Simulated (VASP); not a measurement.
Input of a VASP 6.6.1 run:

File INCAR:

```
PREC = Accurate ; ENCUT = 600
EDIFF = 1E-7 ; ISMEAR = -1
SIGMA = 0.2 ; LREAL = False
LASPH = True ; NELM = 80
ALGO = Fast ; ISIF = 3
LWAVE = False ; LCHARG = False
GGA = PS ; IBRION = 2
NSW = 40 ; EDIFFG = -0.01
PSTRESS = 0
```

The input KPOINTS:

```
regular mesh
0
Monkhorst-Pack
  9 9 9
```

POSCAR

```
CuPd
1.0
    2.9880000000      0.0000000000      0.0000000000
    0.0000000000      2.9880000000      0.0000000000
    0.0000000000      0.0000000000      2.9880000000
Pd Cu
1 1
Direct
    0.5000000000      0.5000000000      0.5000000000
    0.0000000000      0.0000000000      0.0000000000
```

Potentials or basis: VASP PAW PBE potentials, release 64 (Pd, Cu).

Command:

```sh
$ cat potpaw_PBE.64/Pd/POTCAR potpaw_PBE.64/Cu/POTCAR > POTCAR
$ mpirun -np 1 vasp_std > vasp.out
```

**Question.** Estimate the relaxed volume.

**Answer.** 13.03 Å³/atom.

**Question.** Predict the space group after relaxing (to 0.05 Å).

**Answer.** Pm-3m (No. 221).

Final structure:
```
Pd Cu
1.0
     2.96475    0.00000    0.00000
     0.00000    2.96475    0.00000
     0.00000    0.00000    2.96475
Pd Cu
1 1
Cartesian
  1.4824 1.4824 1.4824
  0.0000 0.0000 0.0000
```

Caveat: the PAW data sets were made with another functional, which shifts forces and pressure a little.

Time and hardware: the PBEsol cell relaxation behind this (2 atoms in its input) needed 53 s of wall time on one MPI rank of Intel Xeon Platinum 8488C (Sapphire Rapids). The host was shared with other jobs.
